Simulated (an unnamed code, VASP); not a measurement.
**AlN: VASP beside the unnamed code**

One calculation is typed for both programs; each brings its own data sets. How far apart do they land? The cell is taken from a series of runs on this material, whose earlier steps may have relaxed, scaled, displaced or heated it; both programs get it as it stands.

Main program and level: unnamed code; plane waves, with VASP 6.6.1 beside it; LDA.

## 1. The starting structure

It takes space group P6_3/mmc (No. 194, hexagonal). The conventional cell has a = 3.276 Å, b = 3.276 Å, c = 4.102 Å, α = 90.00°, β = 90.00°, γ = 120.00°. Nearest to Al lie 5 N at 1.89 to 2.05 Å. Nearest to N lie 5 Al at 1.89 to 2.05 Å. Farther neighbours and most contacts between anions are not listed.

As a file:

```cif
data_structure
_symmetry_space_group_name_H-M 'P6_3/mmc'
_symmetry_Int_Tables_number 194
_cell_length_a 3.2757
_cell_length_b 3.2757
_cell_length_c 4.1018
_cell_angle_alpha 90.000
_cell_angle_beta 90.000
_cell_angle_gamma 120.000
_cell_volume 38.12
loop_
_atom_site_label
_atom_site_type_symbol
_atom_site_symmetry_multiplicity
_atom_site_Wyckoff_symbol
_atom_site_fract_x
_atom_site_fract_y
_atom_site_fract_z
_atom_site_occupancy
Al1 Al 2 d 0.33333 0.66667 0.75000 1
N1 N 2 c 0.33333 0.66667 0.25000 1
```

## 2. The unnamed code: relaxation of cell and atoms, LDA

The unnamed code runs on its default PAW (the set named soft_2) files.

The relaxed volume is the usual yardstick between codes: in a stiff, nearly cubic crystal its relative difference is about their pressure difference at one cell divided by the bulk modulus.

File input.yaml:

```yaml
crystal:
  lattice:
    - [3.2756591287, 0.0, 0.0]
    - [-1.6378295644, 2.8368040196, 0.0]
    - [0.0, 0.0, 4.1018058458]
  atoms:
    - { symbol: Al, position: [0.3333333333, 0.6666666667, 0.75] }
    - { symbol: Al, position: [0.6666666667, 0.3333333333, 0.25] }
    - { symbol: "N", position: [0.3333333333, 0.6666666667, 0.25] }
    - { symbol: "N", position: [0.6666666667, 0.3333333333, 0.75] }
kpoints:
  mp_grid: { grid: [9, 9, 6] }
hamiltonian:
  xc: lda
scf:
  occupations: { method: gaussian, width: 0.02 }
output:
  forces: true
  stress: true
  eigenvalues: true
relax:
  adjacent_minimum: "off"
  f_tol: 0.005
  max_steps: 80
  cell: { stress_tol: 0.05 }
```

On the command line:

```console
$ dft run input.yaml --threads 2 --pin off --max-ram 5120MiB --backend cpu --events-out ev --progress --plain --runs-dir out
```

Numbers of over 12 decimals in the logs are rounded to 6 here.

The log of the run:

```text
Engine: dft, aarch64-unknown-linux-gnu
Pseudopotentials: kind: paw
Pseudopotential: Al, paw, valence charge 3, recommended cutoff 420 eV (normal), Al.paw
Pseudopotential: N, paw, valence charge 5, recommended cutoff 420 eV (normal), N.paw
Functional definition: SPW92
  exchange = slater_x
  correlation = pw_c
Crystal: 4 atoms, lattice volume = 38.116 Å³
Basis set: ecut = 420 eV, 745 PW (Γ)
Bands: 12, of which v1, the nominal top of the filled ones, is band 8 counted from 1 (7 counted from 0)
Symmetry: 24 space group operations
Space group: P63/mmc (ITA 194), of the structure as read, at distance tolerance 3.4e-5 Å
k-points: 48 of 486
Non-local potential: Al, projectors of the file, l = 0: 2, l = 1: 2, l = 2: 1
Non-local potential: N, projectors of the file, l = 0: 2, l = 1: 2, l = 2: 1
PAW form: soft (Blöchl's): semilocal exchange-correlation on the pseudo side does not see the compensation charge
PAW frozen core: Al, regenerated for the run's functional, and the local potential with it (the file was generated under x = pbe(κ = 0.804, μ = 0.219515), c = pbe(β = 0.066725))
PAW frozen core: N, regenerated for the run's functional, and the local potential with it (the file was generated under x = pbe(κ = 0.804, μ = 0.219515), c = pbe(β = 0.066725))
PAW one-centre angular grid: Al, 110 points (default); XC on 64 Gauss nodes
PAW one-centre angular grid: N, 110 points (default); XC on 64 Gauss nodes
Initial density: superposition of atomic densities (neutral atoms: chi_scale 0, normalization atom), corrected by the library's trained network
Initial wavefunctions: pseudopotential atomic-orbital guess
Functional: x = slater, c = lda
SCF iter   1: F=—  HF=-1779.360704 eV  |F-HF|=—  |Δ(HF+E_count)|=         —  Δρ=7.27e-3  dr2=2.12e-2  ethr=1.77e-3  ⟨swp⟩=6.3  Hψ=3956  notcnv=0
preconditioner: auto → none  [insulator: Δε(μ)=3.550 eV  Ē_g=13.674 eV  σ=0.020 eV  W_gap=1.00  n_scr=8 (ndim 8)  ℏωp=24.1 eV  f_vac=0.000  D(μ)=0.00/eV (n_scr^D=0)  ε∞_Penn≈4.1]
SCF iter   2: F=—  HF=-1779.354784 eV  |F-HF|=—  |Δ(HF+E_count)|=   5.92e-3  Δρ=3.82e-3  dr2=2.71e-3  ethr=1.33e-4  ⟨swp⟩=2.6  Hψ=1458  notcnv=0
SCF iter   3: F=—  HF=-1779.353896 eV  |F-HF|=—  |Δ(HF+E_count)|=   8.88e-4  Δρ=1.34e-3  dr2=3.20e-4  ethr=1.69e-5  ⟨swp⟩=2.1  Hψ=1049  notcnv=0
SCF iter   4: F=—  HF=-1779.353763 eV  |F-HF|=—  |Δ(HF+E_count)|=   1.32e-4  Δρ=2.01e-4  dr2=7.01e-6  ethr=2.00e-6  ⟨swp⟩=1.6  Hψ=719  notcnv=0
SCF iter   5: F=—  HF=-1779.353762 eV  |F-HF|=—  |Δ(HF+E_count)|=   1.53e-6  Δρ=8.93e-6  dr2=1.00e-8  ethr=4.38e-8  ⟨swp⟩=2.1  Hψ=935  notcnv=0
SCF iter   6: F=-1779.353762 eV  HF=-1779.353762 eV  |F-HF|=1.07e-11  |Δ(HF+E_count)|=   1.21e-9  Δρ=9.05e-7  dr2=1.45e-10  ethr=6.26e-11  ⟨swp⟩=1.5  Hψ=1882  notcnv=0
SCF 1 converged in 6 iterations: F = -1779.353762 eV  dr2 = 1.45e-10
  greatest PAW one-centre occupation: 0.783 electrons in one spin orbital (limit 2), on the N atom at site 3 (counted from 0), in its partial waves of l = 0
relax step   1: F+E_penalty+E_count = -1779.35376196 eV  Δ(F+E_penalty+E_count) = +0.000e0 eV  max|allowed force component| = 1.480e-16 eV/Å  Δτ_max = 0.0000 Å  P = +0.002 GPa  Ω = 38.116 Å³  (6 SCF iters, dr2 threshold 1.00e-7 eV, accepted)
Initial density: handed on by an earlier stage of this run
Initial wavefunctions: pseudopotential atomic-orbital guess (no wavefunctions were taken with the density)
iter 1 solved again at ethr=9.97e-9 eV; its pass at ethr=3.10e-3 eV (dr2=1.60e-6 eV) is discarded
SCF iter   1: F=—  HF=-1779.353762 eV  |F-HF|=—  |Δ(HF+E_count)|=         —  Δρ=9.15e-7  dr2=1.53e-10  ethr=9.97e-9  ⟨swp⟩=3.2  Hψ=5669  notcnv=0
preconditioner: auto → none  [insulator: Δε(μ)=3.618 eV  Ē_g=13.728 eV  σ=0.020 eV  W_gap=1.00  n_scr=8 (ndim 8)  ℏωp=24.1 eV  f_vac=0.000  D(μ)=0.00/eV (n_scr^D=0)  ε∞_Penn≈4.1]
SCF iter   2: F=-1779.353762 eV  HF=-1779.353762 eV  |F-HF|=6.82e-13  |Δ(HF+E_count)|=   1.49e-9  Δρ=4.09e-7  dr2=3.20e-11  ethr=1.00e-12  ⟨swp⟩=3.5  Hψ=2954  notcnv=0
SCF 2 converged in 2 iterations: F = -1779.353762 eV  dr2 = 3.20e-11
relax step   2: F+E_penalty+E_count = -1779.35376196 eV  Δ(F+E_penalty+E_count) = -7.958e-12 eV  max|allowed force component| = 1.156e-16 eV/Å  Δτ_max = 0.0000 Å  P = +0.002 GPa  Ω = 38.116 Å³  stress off target by 2.84e-3 GPa  SCF on the basis re-selected at this cell (its energy is not comparable with the rows above)  (2 SCF iters)
basis re-selected at this cell: Δ(F+E_penalty+E_count) = -7.958e-12 eV, ΔP = -0.000 GPa vs the last step (what re-selecting the basis moved, of the pressure what is left beyond the Pulay correction that the steps carried, after the strain that the cell walked since its last selection, with what the two solves' SCF thresholds leave and, on support functions, any second-order correction that the steps lacked; it is no  [...]
SCF converged after 2 iterations
Free energy (F): -1779.353762 eV
Harris-Foulkes:  -1779.353762 eV  (|F-HF|=6.82e-13)
Internal energy: -1779.353762 eV  (E = F + TS)
E sigma→0 (E₀):  -1779.353762 eV
Fermi energy:    11.007224 eV
--- Per-component energies (eV) ---
  E_band       = 42.598869
  E_kinetic    = 323.255487
  E_local      = -428.373623  (includes V_loc(G=0)·N_el)
  E_nonlocal   = 114.054674
  E_hartree    = 150.267229
  E_xc         = -203.017865
  E_vxc        = -217.608070  (∫ρ·V_xc dr)
  E_paw        = -1123.881861  (= ΣΔE_a)
  E_vpaw       = -49.264147  (= ΣTr[D̂ρ^β])
  E_aug_tail   = 0.000181  (compensation charges beyond the density's cutoff)
  E_ewald      = -611.929504
  E_core_change = 0.271521  (= ΣΔE_core)
  E_smearing   = -0.000000  (= −TS)
  E_closure    = 0.000000  (closes the sum)
  Σ components = -1779.353762   (vs F -1779.353762, Δ=0.00e0)
--- Forces (eV/Å), atoms counted from 1 ---
  atom   1  Al    -0.00000000     0.00000000     0.00000000
  atom   2  Al     0.00000000    -0.00000000     0.00000000
  atom   3  N      0.00000000    -0.00000000     0.00000000
  atom   4  N     -0.00000000     0.00000000     0.00000000
  max |Σ_I F_I| component: 1.85e-17 eV/Å
--- Stress (GPa, compression-positive) ---
        0.002840      -0.000000       0.000000
       -0.000000       0.002840       0.000000
        0.000000       0.000000      -0.000607
  P = ⅓ Tr σ = 0.0017 GPa (0.017 kbar)
--- Band table (eV; the first three rows and the last of 48) ---
  k-point 0: bands = [... 4 lower, 5.8091, 7.5624, 7.5624, 9.1983, 12.8161, 13.7988, 17.4722, 17.4722]
  k-point 1: bands = [... 4 lower, 5.9152, 7.4365, 7.4365, 8.5034, 13.3628, 14.1118, 17.2648, 17.2648]
  k-point 2: bands = [... 4 lower, 6.2135, 7.0698, 7.0940, 7.0940, 14.3580, 14.8205, 17.1827, 17.1827]
  k-point 47: bands = [... 4 lower, 3.8777, 3.8777, 8.3865, 8.3865, 16.0784, 16.0784, 17.6143, 17.6143]
--- Relaxed structure (1 steps of the walk, 1 accepted, 1 SCFs on fresh bases) ---
  F+E_penalty+E_count = -1779.35376196 eV   max|allowed force component| = 1.156e-16 eV/Å   (the final SCF, on the basis selected at the relaxed cell)
  cell:  # Å, volume = 38.1156 Å³
    - [3.275659, 2.886747974071952e-11, 0.0]
    - [-1.637830, 2.836804, 0.0]
    - [0.0, 0.0, 4.1018058458]
  atoms:
    - { symbol: Al, position: [0.333333, 0.666667, 0.750000] }
    - { symbol: Al, position: [0.666667, 0.333333, 0.250000] }
    - { symbol: N, position: [0.333333, 0.666667, 0.250000] }
    - { symbol: N, position: [0.666667, 0.333333, 0.750000] }
```

It took 1.4 s on 2 threads of Arm Neoverse V2, shared host; peak memory 0.29 GiB.

## 3. VASP: relaxation of cell and atoms, LDA

The same cell, functional (in two slightly different forms), mesh and smearing now go to VASP, with its own data sets.

Lines of VASP's logs that name or quote its potential files are left out.

File INCAR:

```
SYSTEM = AlN
PREC = Accurate
ENCUT = 600
EDIFF = 1E-07
NELM = 120
ISMEAR = 0
SIGMA = 0.02
LREAL = .FALSE.
ALGO = Normal
GGA = PW92
NBANDS = 14
LORBIT = 11
LWAVE = .FALSE.
LCHARG = .FALSE.
ISIF = 3
IBRION = 2
NSW = 80
EDIFFG = -0.005
LASPH = .TRUE.
GGA_COMPAT = .FALSE.
NELMIN = 4
EFERMI = MIDGAP
KPAR = 2
```

File POSCAR:

```
AlN
1.0
    3.2756590000      0.0000000000      0.0000000000
   -1.6378300000      2.8368040000      0.0000000000
    0.0000000000      0.0000000000      4.1018060000
Al N
2 2
Direct
    0.3333337131      0.6666667685      0.7500000000
    0.6666670465      0.3333334351      0.2500000000
    0.3333337131      0.6666667685      0.2500000000
    0.6666670465      0.3333334351      0.7500000000
```

File KPOINTS:

```
Automatic mesh
0
Gamma
9 9 6
0 0 0
```

Potentials, in the order of the species: Al and N (LDA family, release 64).

On the command line:

```console
$ mpirun -np 2 vasp_std
```

The log of the run:

```text
[banner, memory and clock lines left out]
running    2 mpi-ranks, on    1 nodes
 distrk:  each k-point on    1 cores,    2 groups
 distr:  one band on    1 cores,    1 groups

 POSCAR found type information on POSCAR AlN
 POSCAR found :  2 types and       4 ions
|                                                                             |
|               ----> ADVICE to this user running VASP <----                  |
|                                                                             |
|     You enforced a specific xc type in the INCAR file but a different       |
|     [... a line on the potential file left out ...]
|     I HOPE YOU KNOW WHAT YOU ARE DOING!                                     |
|                                                                             |

 LDA part: xc-table for (Slater(with rela. corr.)+PW92), standard interpolation
 POSCAR, INCAR and KPOINTS ok, starting setup
 FFT: planning ... GRIDC
 FFT: planning ... GRID_SOFT
 FFT: planning ... GRID
 WAVECAR not read
 entering main loop
       N       E                     dE             d eps       ncg     rms          rms(c)
DAV:   1     0.488947897254E+02    0.48895E+02   -0.82221E+03  1344   0.116E+03
DAV:   2    -0.337093146971E+02   -0.82604E+02   -0.75118E+02  1876   0.209E+02
DAV:   3    -0.374499588154E+02   -0.37406E+01   -0.37205E+01  1830   0.450E+01
DAV:   4    -0.374732135286E+02   -0.23255E-01   -0.23252E-01  1440   0.427E+00
DAV:   5    -0.374734617017E+02   -0.24817E-03   -0.24813E-03  1830   0.425E-01    0.121E+01
DAV:   6    -0.326347277017E+02    0.48387E+01   -0.13364E+01  1656   0.266E+01    0.417E+00
DAV:   7    -0.325657757917E+02    0.68952E-01   -0.70484E-01  1584   0.542E+00    0.275E+00
DAV:   8    -0.325103633506E+02    0.55412E-01   -0.10928E-01  1524   0.285E+00    0.471E-01
DAV:   9    -0.325048839969E+02    0.54794E-02   -0.17517E-02  1728   0.965E-01    0.236E-01
DAV:  10    -0.325050742984E+02   -0.19030E-03   -0.94401E-04  1530   0.234E-01    0.157E-01
DAV:  11    -0.325050050920E+02    0.69206E-04   -0.10793E-04  1668   0.876E-02    0.296E-02
DAV:  12    -0.325050041553E+02    0.93675E-06   -0.22662E-06  1664   0.113E-02    0.909E-03
DAV:  13    -0.325050037668E+02    0.38851E-06   -0.17802E-06  1698   0.100E-02    0.106E-03
DAV:  14    -0.325050037698E+02   -0.30720E-08   -0.22083E-08   888   0.134E-03
   1 F= -.32505004E+02 E0= -.32505004E+02  d E =-.325050E+02
[...]
2 F= -.32505020E+02 E0= -.32505020E+02  d E =-.158575E-04
[...]
3 F= -.32505053E+02 E0= -.32505053E+02  d E =-.497270E-04
 curvature:  -0.27 expect dE=-0.304E-05 dE for cont linesearch -0.138E-09
 trial: gam= 0.06225 g(F)=  0.228E-40 g(S)=  0.111E-04 ort =-0.304E-06 (trialstep = 0.910E+00)
 search vector abs. value=  0.118E-04
 bond charge predicted
       N       E                     dE             d eps       ncg     rms          rms(c)
DAV:   1    -0.325050674991E+02   -0.13910E-04   -0.50227E-04  1512   0.179E-01    0.157E-02
DAV:   2    -0.325050626713E+02    0.48278E-05   -0.77539E-06  1674   0.234E-02    0.869E-03
DAV:   3    -0.325050603569E+02    0.23143E-05   -0.26441E-06  1650   0.128E-02    0.118E-03
DAV:   4    -0.325050603208E+02    0.36124E-07   -0.20278E-07  1244   0.350E-03
   4 F= -.32505060E+02 E0= -.32505060E+02  d E =-.682398E-05
 trial-energy change:   -0.000007  1 .order   -0.000007   -0.000010   -0.000004
 step:   1.4436(harm=  1.4436)  dis= 0.00000  next Energy=   -32.505061 (dE=-0.800E-05)
 reached required accuracy - stopping structural energy minimisation
```

OUTCAR, selected parts (step 3):

```text
ion  position               nearest neighbor table
   1  0.333  0.667  0.750-   4 1.89   4 1.89   4 1.89   3 2.05   3 2.05   2 2.79   2 2.79   2 2.79
                             2 2.79   2 2.79   2 2.79
   2  0.667  0.333  0.250-   3 1.89   3 1.89   3 1.89   4 2.05   4 2.05   1 2.79   1 2.79   1 2.79
                             1 2.79   1 2.79   1 2.79
   3  0.333  0.667  0.250-   2 1.89   2 1.89   2 1.89   1 2.05   1 2.05
   4  0.667  0.333  0.750-   1 1.89   1 1.89   1 1.89   2 2.05   2 2.05

  LATTYP: Found a hexagonal cell.
 ALAT       =     3.2756590000
 C/A-ratio  =     1.2522078763

 Subroutine GETGRP returns: Found 24 space group operations
 (whereof 12 operations were pure point group operations)

The static configuration has the point symmetry D_3d.
 The point group associated with its full space group is D_6h.

 Found     48 irreducible k-points:

   k-points           NKPTS =     48   k-points in BZ     NKDIM =     48   number of bands    NBANDS=     14

   dimension x,y,z NGX =    28 NGY =   28 NGZ =   36
   dimension x,y,z NGXF=    56 NGYF=   56 NGZF=   72

   ENCUT  =  600.0 eV  44.10 Ry    6.64 a.u.   6.54  6.54  8.19*2*pi/ulx,y,z

   NELECT =      16.0000    total number of electrons

 k-points in reciprocal lattice and weights: Automatic mesh
   0.00000000  0.00000000  0.00000000       0.002
   0.11111111 -0.00000000  0.00000000       0.012
   0.22222222 -0.00000000  0.00000000       0.012
   0.33333333  0.00000000  0.00000000       0.012
   0.44444444 -0.00000000  0.00000000       0.012
   0.11111111  0.11111111  0.00000000       0.012
   0.22222222  0.11111111  0.00000000       0.025
   0.33333333  0.11111111  0.00000000       0.025
   0.44444444  0.11111111  0.00000000       0.012
[...]
0.33333333  0.22222222  0.50000000       0.025
   0.33333333  0.33333333  0.50000000       0.004

 average (electrostatic) potential at core
       1 -69.0954       2 -69.0954       3 -58.7595       4 -58.7595

 E-fermi :   9.9304

 k-point     1 :       0.0000    0.0000    0.0000
  band No.  band energies     occupation
    ...
      4       4.7318      2.00000
      5       4.7318      2.00000
      6       6.4927      2.00000
      7       6.4927      2.00000
      8       8.1182      2.00000
      9      11.7426      0.00000
     10      12.7057      0.00000
     11      16.3726      0.00000
     12      16.3726      0.00000
     13      19.5393      0.00000
    ...

 k-point     2 :       0.1111   -0.0000    0.0000
  band No.  band energies     occupation
    ...
      4       4.2236      2.00000
      5       4.5226      2.00000
      6       6.0174      2.00000
      7       6.5778      2.00000
      8       7.8672      2.00000
      9      12.3333      0.00000
     10      13.2287      0.00000
     11      15.9068      0.00000
     12      16.7506      0.00000
     13      19.0401      0.00000
    ...

 k-point     3 :       0.2222   -0.0000    0.0000
  band No.  band energies     occupation
    ...
      4       3.1294      2.00000
      5       4.0984      2.00000
      6       5.1323      2.00000
      7       6.6889      2.00000
      8       7.1739      2.00000
      9      12.9753      0.00000
     10      14.2356      0.00000
     11      15.8743      0.00000
     12      17.3505      0.00000
     13      17.8577      0.00000
    ...

  Total        0.0007211      0.0007211     -0.0113511     -0.0000000      0.0000000     -0.0000000
  in kB        0.0302767      0.0302767     -0.4765997     -0.0000000      0.0000000     -0.0000000
  external PRESSURE =      -0.1386821 kB  Pullay stress =       0.0000000 kB

  energy-cutoff  :      600.00
  volume of cell :       38.16
      direct lattice vectors                 reciprocal lattice vectors
     3.277829307 -0.000000000 -0.000000000     0.305079950  0.176138039  0.000000000
    -1.638915154  2.838683542  0.000000000     0.000000000  0.352275971  0.000000000
    -0.000000000  0.000000000  4.101010532     0.000000000 -0.000000000  0.243842339

 POSITION                                       TOTAL-FORCE (eV/Angst)
 -----------------------------------------------------------------------------------
      0.00000      1.89246      3.07576        -0.000000     -0.000000      0.000000
      1.63892      0.94623      1.02525        -0.000000     -0.000000      0.000000
      0.00000      1.89246      1.02525        -0.000000     -0.000000      0.000000
      1.63892      0.94623      3.07576         0.000000      0.000000      0.000000
 -----------------------------------------------------------------------------------
    total drift:                               -0.000755     -0.000203     -0.000003

  FREE ENERGIE OF THE ION-ELECTRON SYSTEM (eV)
  ---------------------------------------------------
  free  energy   TOTEN  =       -32.5050603208 eV

  energy  without entropy=      -32.5050603208  energy(sigma->0) =      -32.50506032

 reached required accuracy - stopping structural energy minimisation

 total charge
# of ion       s       p       d       tot
------------------------------------------
    1        0.349   0.441   0.000   0.791
    2        0.349   0.441   0.000   0.791
    3        1.211   2.635   0.000   3.846
    4        1.211   2.635   0.000   3.846
--------------------------------------------------
tot          3.121   6.153   0.000   9.274

[... 3 further parts left out ...]
```

CONTCAR:

```
AlN
   1.00000000000000
     3.2778293072236591   -0.0000000003825796   -0.0000000000000000
    -1.6389151542744314    2.8386835415636087    0.0000000000000000
    -0.0000000000000000    0.0000000000000000    4.1010105320394432
  Al              N
     2     2
Direct
     0.3333337130999965    0.6666667685000007    0.7500000000000000
     0.6666670465000024    0.3333334351000019    0.2500000000000000
     0.3333337130999965    0.6666667685000007    0.2500000000000000
     0.6666670465000024    0.3333334351000019    0.7500000000000000
```

## 4. Comparison

Known differences besides the potentials themselves: the cutoff is 420 eV in the unnamed code and 600 eV in VASP; VASP's log shows a relativistic correction to its local exchange, the unnamed code's none; the unnamed code adds a Pulay correction to the stress that steers its cell, VASP none. Total energies have different zeros and are not compared.

The two programs side by side:

```tsv
quantity	unnamed code	VASP	difference
volume (Å³)	38.12	38.16	-0.11 %
edge a after relaxation, in the typed setting (Å)	3.276	3.278	-0.06 %
edge c after relaxation, in the typed setting (Å)	4.102	4.101	+0.02 %
```

## 5. Outcome

```yaml
difference_in_volume_relaxation_of_cell_and_atoms_lda: -0.11 %
```

**Reading.** The difference in volume is -0.11 % (relaxation of cell and atoms, LDA), within the 1.2 % picked in this series as the mark of a large difference, as far as the stopping tolerances let one tell. Such differences can come from data sets, numerical settings and the points named under the comparisons, not from the functional's error against experiment.

[Lines on the potential files, build, host, timing and source positions are cut from VASP's logs without a mark.]

[Logs are printed without paths, hosts, clocks, repeated set-up lines and the standing remarks that a program may print on its own settings, such as how far it seeks lower states.]

[Hosts, paths, dates, database ids (printed as entryN), source tags and the programs' standing remarks are cut or masked in the printed files.]

[VASP runs that did not converge can be left out without a line of their own.]
